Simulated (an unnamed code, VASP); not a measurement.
# Cross-check of BPO4 between VASP and the unnamed code, part 2 of 2

One calculation is typed for both programs; each brings its own data sets. How far apart do they land? Of the first pair: The cell is taken from a series of runs on this material, whose earlier steps may have relaxed, scaled, displaced or heated it; both programs get it as it stands.

VASP 6.6.1 and the unnamed code.

So far: Starting point; VASP: relaxation of cell and atoms, PBE with D3(BJ); the unnamed code: relaxation of cell and atoms, PBE with D3(BJ); Comparison.

## 5. VASP: relaxation of cell and atoms, BLYP with D3(BJ)

Level of this step: BLYP with D3(BJ); plane waves and PAW (B, P, O) (VASP).

The relaxed volume is the usual yardstick between codes: in a stiff, nearly cubic crystal its relative difference is about their pressure difference at one cell divided by the bulk modulus.

Input file INCAR:

```
SYSTEM = BPO4
PREC = Accurate
ENCUT = 600
EDIFF = 1E-07
NELM = 120
ISMEAR = 0
SIGMA = 0.02
LREAL = .FALSE.
ALGO = Normal
GGA = B5
ALDAX = 1
AGGAX = 1
AGGAC = 1
ALDAC = 0
IVDW = 12
VDW_S6 = 1
VDW_S8 = 2.6996
VDW_A1 = 0.4298
VDW_A2 = 4.2359
NBANDS = 22
LORBIT = 11
LWAVE = .FALSE.
LCHARG = .FALSE.
ISIF = 3
IBRION = 2
NSW = 80
EDIFFG = -0.005
LASPH = .TRUE.
GGA_COMPAT = .FALSE.
NELMIN = 4
EFERMI = MIDGAP
KPAR = 2
```

Input file POSCAR:

```
BPO4
1.0
   -2.1719220000      2.1719220000      3.3267980000
    2.1719220000     -2.1719220000      3.3267980000
    2.1719220000      2.1719220000     -3.3267980000
B P O
1 1 4
Direct
    0.2500000000      0.7500000000      0.5000000000
    0.0000000000      0.0000000000      0.0000000000
    0.2653444132      0.3848201587      0.3967960175
    0.6151798413      0.0119758589      0.8805242546
    0.9880241411      0.8685483957      0.6032039825
    0.1314516043      0.7346555868      0.1194757454
```

Input file KPOINTS:

```
Automatic mesh
0
Gamma
6 6 6
0 0 0
```

The projector-augmented-wave data sets are B, P and O (PBE family, release 64).

The run is started by

```
> mpirun -np 2 vasp_std
```

Numbers of over 12 decimals in the logs are rounded to 6 here.

Output:

```text
[banner, memory and clock lines left out]
running    2 mpi-ranks, on    1 nodes
[...]
|                                                                             |
|               ----> ADVICE to this user running VASP <----                  |
|                                                                             |
|     You enforced a specific xc type in the INCAR file but a different       |
|     [... a line on the potential file left out ...]
|     I HOPE YOU KNOW WHAT YOU ARE DOING!                                     |
|                                                                             |

 LDA part: xc-table for (Slater(with rela. corr.)+VWN5), standard interpolation
 POSCAR, INCAR and KPOINTS ok, starting setup
[...]
entering main loop
       N       E                     dE             d eps       ncg     rms          rms(c)
DAV:   1     0.198172315766E+03    0.19817E+03   -0.19166E+04  1584   0.153E+03
DAV:   2    -0.392698468466E+02   -0.23744E+03   -0.22972E+03  2136   0.336E+02
[...]
DAV:  12    -0.435734587507E+02   -0.25280E-05   -0.46091E-06  1932   0.162E-02    0.344E-03
DAV:  13    -0.435734589186E+02   -0.16791E-06   -0.37788E-07  1992   0.533E-03    0.123E-03
DAV:  14    -0.435734589779E+02   -0.59291E-07   -0.47251E-08  1410   0.190E-03
   1 F= -.45051419E+02 E0= -.45051419E+02  d E =-.450514E+02
[... from here on, the cycles between the ionic steps are left out ...]
   2 F= -.44987610E+02 E0= -.44987610E+02  d E =0.638083E-01
   3 F= -.45072634E+02 E0= -.45072634E+02  d E =-.212151E-01
   6 F= -.45074166E+02 E0= -.45074166E+02  d E =-.152812E-02
   7 F= -.45074552E+02 E0= -.45074552E+02  d E =-.386414E-03
   8 F= -.45075477E+02 E0= -.45075477E+02  d E =-.131125E-02
   9 F= -.45076243E+02 E0= -.45076243E+02  d E =-.207682E-02
  10 F= -.45076242E+02 E0= -.45076242E+02  d E =-.207631E-02
  11 F= -.45076124E+02 E0= -.45076124E+02  d E =0.118796E-03
  12 F= -.45076267E+02 E0= -.45076267E+02  d E =-.243934E-04
  13 F= -.45076265E+02 E0= -.45076265E+02  d E =0.165308E-05
  14 F= -.45076290E+02 E0= -.45076290E+02  d E =-.234395E-04
  15 F= -.45076282E+02 E0= -.45076282E+02  d E =0.868280E-05
  16 F= -.45076295E+02 E0= -.45076295E+02  d E =-.430186E-05
[...]
reached required accuracy - stopping structural energy minimisation
```

From OUTCAR (step 5):

```text
 Edisp (eV)   -1.47408

 Edisp (eV)   -1.47459

  Total      -0.00424    -0.00424     0.00632     0.00000     0.00000     0.00000
  in kB      -0.10782    -0.10782     0.16072     0.00000     0.00000     0.00000
  external pressure =       -0.02 kB  Pullay stress =        0.00 kB

 POSITION                                       TOTAL-FORCE (eV/Angst)
 -----------------------------------------------------------------------------------
      2.16678     -0.00000      1.67748         0.000000      0.000000      0.000000
      0.00000      0.00000     -0.00000        -0.000000      0.000000      0.000000
      1.12250      0.62581      0.85200         0.001842     -0.001076     -0.000307
      0.62581      3.21106     -0.85200        -0.001076     -0.001842      0.000307
      1.04428      1.54098      4.20695        -0.001842      0.001076     -0.000307
      1.54098     -1.04428      2.50295         0.001076      0.001842      0.000307
 -----------------------------------------------------------------------------------
    total drift:                               -0.000001      0.000000      0.000000

  FREE ENERGIE OF THE ION-ELECTRON SYSTEM (eV)
  ---------------------------------------------------
  free  energy   TOTEN  =       -45.0762945005 eV

  energy  without entropy=      -45.0762945005  energy(sigma->0) =      -45.07629450

[... 2 parts as in an earlier step ...]

[... 2 further parts left out ...]
[key lines of the parts left out:]
E-fermi :   4.7369
```

## 6. The unnamed code: relaxation of cell and atoms, BLYP with D3(BJ)

The same cell, functional (in two slightly different forms), mesh and smearing now go to the unnamed code, which takes its cutoff from its data sets.

The cell is taken from a series of runs on this material, whose earlier steps may have relaxed, scaled, displaced or heated it; both programs get it as it stands.

Input file input.yaml:

```yaml
crystal:
  lattice:
    - [-2.171922172, 2.171922172, 3.3267978731]
    - [2.171922172, -2.171922172, 3.3267978731]
    - [2.171922172, 2.171922172, -3.3267978731]
  atoms:
    - { symbol: B, position: [0.25, 0.75, 0.5] }
    - { symbol: P, position: [0.0, 0.0, 0.0] }
    - { symbol: O, position: [0.26534441, 0.38482013, 0.39679595] }
    - { symbol: O, position: [0.61517987, 0.01197582, 0.88052428] }
    - { symbol: O, position: [0.98802418, 0.86854846, 0.60320405] }
    - { symbol: O, position: [0.13145154, 0.73465559, 0.11947572] }
kpoints:
  mp_grid: { grid: [6, 6, 6] }
hamiltonian:
  xc: blyp
  dispersion: d3bj
scf:
  occupations: { method: gaussian, width: 0.02 }
output:
  forces: true
  stress: true
  eigenvalues: true
relax:
  adjacent_minimum: "off"
  f_tol: 0.005
  max_steps: 60
  cell: { stress_tol: 0.03 }
```

The run is started by

```
> dft run input.yaml --threads 4 --pin off --max-ram 16384MiB --backend cpu --events-out ev --progress --plain --runs-dir out
```

Output:

```text
[...]
Crystal: 6 atoms, lattice volume = 62.773 Å³
Basis set: ecut = 420 eV, 1251 PW (Γ), exchange–correlation on 64×64×64 points (8 copies of the dense FFT grid, shifted against one another)
Bands: 22, of which v1, the nominal top of the filled ones, is band 16 counted from 1 (15 counted from 0)
Symmetry: 4 space group operations
[...]
k-points: 36 of 216 (time reversal used)
[...]
cell:  # Å, volume = 63.1796 Å³
    - [-2.169771, 2.169771, 3.354976]
    - [2.169771, -2.169771, 3.354976]
    - [2.169771, 2.169771, -3.354976]
  atoms:
    - { symbol: B, position: [0.25, 0.750000, 0.500000] }
    - { symbol: P, position: [0, 0, 0] }
    - { symbol: O, position: [0.271515, 0.386269, 0.403798] }
    - { symbol: O, position: [0.613731, 0.017529, 0.885246] }
    - { symbol: O, position: [0.982471, 0.867717, 0.596202] }
    - { symbol: O, position: [0.132283, 0.728485, 0.114754] }
[key lines of the parts left out:]
SCF converged after 5 iterations
Free energy (F): -3198.743730 eV
Fermi energy:    6.855190 eV
P = ⅓ Tr σ = -0.0010 GPa (-0.010 kbar)
```

Elapsed: 22 s, on 4 threads of Arm Neoverse V1, shared host; peak memory 0.42 GiB.

## 7. Side by side

What differs besides the data sets and the points named for the pairs above, as far as they apply: the unnamed code makes its cores anew for this functional, VASP keeps those of its PBE data sets; VASP's log shows a relativistic correction to its local exchange, the unnamed code's none. Total energies have different zeros and are not compared.

Both answers:

| quantity | unnamed code | VASP | difference |
| --- | --- | --- | --- |
| volume (Å³) | 63.18 | 63.01 | +0.28 % |
| edge a after relaxation, in the typed setting (Å) | 4.547 | 4.544 | +0.06 % |

## 8. The unnamed code: relaxation of cell and atoms, BLYP

The relaxed volume is the usual yardstick between codes: in a stiff, nearly cubic crystal its relative difference is about their pressure difference at one cell divided by the bulk modulus.

The two relaxations start from unlike cells of this crystal, so only their ends are compared.

input.yaml: that of step 6 with these lines changed.

```diff
@@ -16,3 +16,2 @@
   xc: blyp
-  dispersion: d3bj
 scf:
```

Output:

```text
[...]
Crystal: 6 atoms, lattice volume = 62.773 Å³
Basis set: ecut = 420 eV, 1251 PW (Γ), exchange–correlation on 64×64×64 points (8 copies of the dense FFT grid, shifted against one another)
Bands: 22, of which v1, the nominal top of the filled ones, is band 16 counted from 1 (15 counted from 0)
Symmetry: 4 space group operations
[...]
k-points: 36 of 216 (time reversal used)
[...]
cell:  # Å, volume = 67.9803 Å³
    - [-2.245485, 2.245485, 3.370565]
    - [2.245485, -2.245485, 3.370565]
    - [2.245485, 2.245485, -3.370565]
  atoms:
    - { symbol: B, position: [0.250000, 0.750000, 0.500000] }
    - { symbol: P, position: [0, 0, 0] }
    - { symbol: O, position: [0.252455, 0.385143, 0.383767] }
    - { symbol: O, position: [0.614857, -0.00137637, 0.867312] }
    - { symbol: O, position: [1.001376, 0.868688, 0.616233] }
    - { symbol: O, position: [0.131312, 0.747545, 0.132688] }
[key lines of the parts left out:]
SCF converged after 6 iterations
Free energy (F): -3197.338321 eV
Fermi energy:    5.957620 eV
P = ⅓ Tr σ = -0.0004 GPa (-0.004 kbar)
```

It took 25 s on 4 threads of Arm Neoverse V1, shared host; peak memory 0.42 GiB.

## 9. VASP: relaxation of cell and atoms, BLYP

Its own start cell and the same functional (in two slightly different forms), mesh and smearing now go to VASP, with its own data sets.

INCAR: that of step 5 with these lines changed.

```diff
@@ -14,7 +14,2 @@
 ALDAC = 0
-IVDW = 12
-VDW_S6 = 1
-VDW_S8 = 2.6996
-VDW_A1 = 0.4298
-VDW_A2 = 4.2359
 NBANDS = 22
```

Input file POSCAR:

```
BPO4
1.0
   -2.2434622105      2.2434622356      3.3695698165
    2.2434622105     -2.2434622356      3.3695698165
    2.2434622356      2.2434622105     -3.3695698165
B P O
1 1 4
Direct
    0.2500000000      0.7500000000      0.5000000000
    0.0000000000      0.0000000000      0.0000000000
    0.2520898828      0.3849198747      0.3832395421
    0.6150801253      0.9983196675      0.8671700082
    0.0016803325      0.8688503407      0.6167604579
    0.1311496593      0.7479101172      0.1328299918
```

KPOINTS is that of step 5.

The run is started by

```
> mpirun -np 2 vasp_std
```

Output:

```text
[banner, memory and clock lines left out]
running    2 mpi-ranks, on    1 nodes
[...]
[... a notice as in an earlier step ...]

 LDA part: xc-table for (Slater(with rela. corr.)+VWN5), standard interpolation
 POSCAR, INCAR and KPOINTS ok, starting setup
[...]
entering main loop
       N       E                     dE             d eps       ncg     rms          rms(c)
DAV:   1     0.207374408987E+03    0.20737E+03   -0.18874E+04  1584   0.152E+03
DAV:   2    -0.376193430693E+02   -0.24499E+03   -0.23536E+03  2150   0.331E+02
DAV:   3    -0.490851289203E+02   -0.11466E+02   -0.11415E+02  2010   0.755E+01
DAV:   4    -0.492042983768E+02   -0.11917E+00   -0.11909E+00  1974   0.857E+00
[...]
DAV:  12    -0.436832101895E+02   -0.17961E-05   -0.44090E-06  1956   0.158E-02    0.440E-03
DAV:  13    -0.436832104306E+02   -0.24112E-06   -0.47315E-07  1962   0.615E-03    0.118E-03
DAV:  14    -0.436832104851E+02   -0.54524E-07   -0.43912E-08  1410   0.185E-03
   1 F= -.43683210E+02 E0= -.43683210E+02  d E =-.436832E+02
[...]
DAV:   2    -0.436832016358E+02    0.87261E-04   -0.29697E-04  1932   0.131E-01    0.246E-02
DAV:   3    -0.436831982825E+02    0.33533E-05   -0.22783E-05  1932   0.324E-02    0.994E-03
DAV:   4    -0.436831974162E+02    0.86634E-06   -0.24259E-06  1980   0.117E-02    0.361E-03
DAV:   5    -0.436831973593E+02    0.56893E-07   -0.37022E-07  1698   0.440E-03
   2 F= -.43683197E+02 E0= -.43683197E+02  d E =0.131258E-04
 trial-energy change:    0.000013  1 .order    0.000011   -0.000035    0.000058
 step:   0.3508(harm=  0.3773)  dis= 0.00007  next Energy=   -43.683217 (dE=-0.604E-05)
[...]
N       E                     dE             d eps       ncg     rms          rms(c)
DAV:   1    -0.436832547658E+02   -0.57350E-04   -0.18019E-03  1710   0.350E-01    0.638E-02
DAV:   2    -0.436832183246E+02    0.36441E-04   -0.12605E-04  1908   0.855E-02    0.161E-02
DAV:   3    -0.436832171874E+02    0.11372E-05   -0.95831E-06  1914   0.210E-02    0.649E-03
DAV:   4    -0.436832167087E+02    0.47868E-06   -0.10082E-06  1962   0.751E-03    0.235E-03
DAV:   5    -0.436832166100E+02    0.98768E-07   -0.14792E-07  1308   0.284E-03
   3 F= -.43683217E+02 E0= -.43683217E+02  d E =-.612486E-05
[...]
reached required accuracy - stopping structural energy minimisation
```

OUTCAR, selected parts (step 9):

```text
  Total       -0.0053573     -0.0053573     -0.0046880      0.0000000     -0.0000000      0.0000000
  in kB       -0.1265623     -0.1265623     -0.1107525      0.0000007     -0.0000000      0.0000000
  external PRESSURE =      -0.1212924 kB  Pullay stress =       0.0000000 kB

 POSITION                                       TOTAL-FORCE (eV/Angst)
 -----------------------------------------------------------------------------------
      2.24325     -0.00000      1.68463         0.000000     -0.000000     -0.000000
     -0.00000      0.00000      0.00000         0.000000     -0.000000     -0.000000
      1.15760      0.56166      0.85499         0.001711     -0.000033      0.002437
      2.80490      1.08565      2.51428        -0.000033     -0.001711     -0.002437
      3.32889     -0.56166      0.85499        -0.001711      0.000033      0.002437
      1.68159     -1.08565      2.51428         0.000033      0.001711     -0.002437
 -----------------------------------------------------------------------------------
    total drift:                                0.000000     -0.000001     -0.000000

  FREE ENERGIE OF THE ION-ELECTRON SYSTEM (eV)
  ---------------------------------------------------
  free  energy   TOTEN  =       -43.6832166100 eV

  energy  without entropy=      -43.6832166100  energy(sigma->0) =      -43.68321661

[... 2 parts as in an earlier step ...]

[... 2 further parts left out ...]
[key lines of the parts left out:]
E-fermi :   3.9870
```

## 10. Differences

Both answers:

| quantity | unnamed code | VASP | difference |
| --- | --- | --- | --- |
| volume (Å³) | 67.98 | 67.82 | +0.24 % |
| edge a after relaxation, in the typed setting (Å) | 4.631 | 4.628 | +0.07 % |

## 11. Summary of results

- difference in volume (relaxation of cell and atoms, PBE with D3(BJ)): 0.26 %
- difference in volume (relaxation of cell and atoms, BLYP with D3(BJ)): 0.28 %
- difference in volume (relaxation of cell and atoms, BLYP): 0.24 %

**Reading.** The difference in volume is 0.28 % (relaxation of cell and atoms, BLYP with D3(BJ)), within the 1.2 % picked in this series as the mark of a large difference, as far as the stopping tolerances let one tell. 1 further pair of this series is not shown here. How closely two codes agree says nothing of how well the functional describes the real material.

[Lines on the potential files, build, host, timing and source positions are cut from VASP's logs without a mark.]

[Logs are printed without paths, hosts, clocks, repeated set-up lines and the standing remarks that a program may print on its own settings, such as how far it seeks lower states.]

[Hosts, paths, dates, database ids (printed as entryN), source tags and the programs' standing remarks are cut or masked in the printed files.]

[VASP runs that did not converge can be left out without a line of their own.]
